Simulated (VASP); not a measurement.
# Ga₃Se: molecular dynamics at constant energy

Ga₃Se, Pm-3m (no. 221), 12 atoms in the cell. PBE, molecular dynamics; PAW potentials Se, Ga (PBE set).

Ensemble: NVE; Starting temperature (K): 1600.

## Input

INCAR:
```
ALGO = Fast
ANDERSEN_PROB = 0.0
EDIFF = 1E-6
ENCUT = 210
GGA = PE
IBRION = 0
ISIF = 2
ISMEAR = -1
ISYM = 0
KPAR = 2
LASPH = True
LCHARG = False
LREAL = Auto
LWAVE = False
MDALGO = 1
NELM = 60
NELMIN = 4
NSW = 60
POTIM = 3.0
PREC = Normal
RANDOM_SEED = 423268 0 0
SIGMA = 0.069
TEBEG = 1600
```

KPOINTS:
```
k-points
0
Gamma
  3 3 1
```

POSCAR:
```
Ga3Se
1.0
    4.4324650000      0.0000000000      0.0000000000
    0.0000000000      4.4324650000      0.0000000000
    0.0000000000      0.0000000000     13.2973950000
Se Ga
3 9
Direct
    0.0000000000      0.0000000000      0.0000000000
    0.0000000000      0.0000000000      0.3333333333
    0.0000000000      0.0000000000      0.6666666667
    0.5000000000      0.5000000000      0.0000000000
    0.5000000000      0.5000000000      0.3333333333
    0.5000000000      0.5000000000      0.6666666667
    0.5000000000      0.0000000000      0.1666666667
    0.5000000000      0.0000000000      0.5000000000
    0.5000000000      0.0000000000      0.8333333333
    0.0000000000      0.5000000000      0.1666666667
    0.0000000000      0.5000000000      0.5000000000
    0.0000000000      0.5000000000      0.8333333333
```

Commands:
```
cat potpaw_PBE.64/Se/POTCAR potpaw_PBE.64/Ga/POTCAR > POTCAR
mpirun -np 2 vasp_std > vasp.out
```

## Result

- Spread of the conserved energy (meV/atom): 0.17
- Rise of the mean potential energy above the start (meV/atom): 57.9
- Mean temperature (K): 1112
- Electronic steps per ionic step after the first: 4.4

Course of the run:

| Time (fs) | Temperature (K) | Potential energy less the first (meV/atom) | Conserved energy less the first (meV/atom) |
|---|---|---|---|
| 3 | 1600 | 0.0 | 0.00 |
| 18 | 1575 | 3.0 | 0.00 |
| 30 | 1507 | 11.0 | -0.02 |
| 45 | 1318 | 33.3 | -0.05 |
| 57 | 1072 | 62.5 | -0.05 |
| 72 | 753 | 100.4 | 0.04 |
| 84 | 654 | 112.1 | 0.06 |
| 99 | 782 | 96.9 | 0.01 |
| 111 | 964 | 75.3 | -0.00 |
| 126 | 1151 | 53.2 | -0.01 |
| 138 | 1202 | 47.1 | -0.01 |
| 153 | 1124 | 56.5 | 0.04 |
| 165 | 1017 | 69.2 | 0.10 |
| 180 | 956 | 76.3 | 0.09 |

The mean temperature lies below the starting 1600 K, since the atoms start on their sites and part of their kinetic energy turns into potential energy.

REPORT:
```
MDALGO =   1
         ANDERSEN_PROB =  0.00000000
               SCALING =       0
                 CNEXP =     9.000   14.000
           RANDOM_SEED =            423268                0                0

   original number of atomic DOF:         33
   number of independent constraints:      0
   number of active DOF:                  33

========================================
         MD step No.       1
========================================

  Atomic velocities initialized by STEP_tb

  >Energies
                    E_tot             E_pot             E_kin               EPS                ES
   e_b>   -0.34388744E+02   -0.36663732E+02    0.22749877E+01    0.00000000E+00    0.00000000E+00

  >Temperature
               T_sim     T_inst
   tmprt>   1600.000   1599.999

  >Thermostat, num. of collisions:                0

           RANDOM_SEED =            423268              144                0

[... steps left out ...]

========================================
         MD step No.      60
========================================

  >Energies
                    E_tot             E_pot             E_kin               EPS                ES
   e_b>   -0.34387624E+02   -0.35747674E+02    0.13600504E+01    0.00000000E+00    0.00000000E+00

  >Temperature
               T_sim     T_inst
   tmprt>   1600.000    956.523

  >Thermostat, num. of collisions:                0

           RANDOM_SEED =            423268             4392                0
```

OSZICAR:
```
N       E                     dE             d eps       ncg     rms          rms(c)
DAV:   1     0.959682086954E+02    0.95968E+02   -0.95044E+03   290   0.603E+02
DAV:   2    -0.259590267814E+02   -0.12193E+03   -0.11740E+03   355   0.127E+02
DAV:   3    -0.369174460750E+02   -0.10958E+02   -0.10524E+02   404   0.369E+01
DAV:   4    -0.371621976402E+02   -0.24475E+00   -0.23905E+00   351   0.523E+00
DAV:   5    -0.371687451041E+02   -0.65475E-02   -0.64579E-02   378   0.729E-01    0.593E+00
RMM:   6    -0.367008996904E+02    0.46785E+00   -0.11166E+00   300   0.271E+00    0.340E+00
RMM:   7    -0.366805202887E+02    0.20379E-01   -0.51332E-01   303   0.179E+00    0.114E+00
RMM:   8    -0.366655771654E+02    0.14943E-01   -0.95012E-02   294   0.102E+00    0.178E-01
RMM:   9    -0.366635321508E+02    0.20450E-02   -0.93445E-03   307   0.363E-01    0.842E-02
RMM:  10    -0.366637045824E+02   -0.17243E-03   -0.18745E-03   318   0.112E-01    0.616E-02
RMM:  11    -0.366637208524E+02   -0.16270E-04   -0.23198E-04   332   0.489E-02    0.493E-02
RMM:  12    -0.366637311536E+02   -0.10301E-04   -0.56118E-05   325   0.202E-02    0.806E-03
[... left out ...]
     58 T=   967. E= -.34387512E+02 F= -.35762927E+02 E0= -.35722028E+02  EK= 0.13754E+01 SP= 0.00E+00 SK= 0.00E+00
     59 T=   960. E= -.34387570E+02 F= -.35752337E+02 E0= -.35713022E+02  EK= 0.13648E+01 SP= 0.00E+00 SK= 0.00E+00
[... last step whole ...]
       N       E                     dE             d eps       ncg     rms          rms(c)
DAV:   1    -0.357476563331E+02    0.46808E-02   -0.21763E-02   556   0.142E+00    0.574E-03
RMM:   2    -0.357476714890E+02   -0.15156E-04   -0.16759E-04   290   0.506E-02    0.315E-03
RMM:   3    -0.357476739232E+02   -0.24342E-05   -0.25954E-05   297   0.178E-02    0.264E-03
RMM:   4    -0.357476741308E+02   -0.20761E-06   -0.38985E-06   206   0.635E-03
     60 T=   957. E= -.34387624E+02 F= -.35747674E+02 E0= -.35709617E+02  EK= 0.13601E+01 SP= 0.00E+00 SK= 0.00E+00
```

Limits: 180 fs of 12 atoms are too short for converged averages; the cell is only 4.4 Å across, so each atom moves in step with near copies of itself.

VASP 6.6.1 took 362 s on 2 cores (Intel Xeon Platinum 8259CL @ 2.50GHz (Skylake/Cascade Lake)), a shared host.
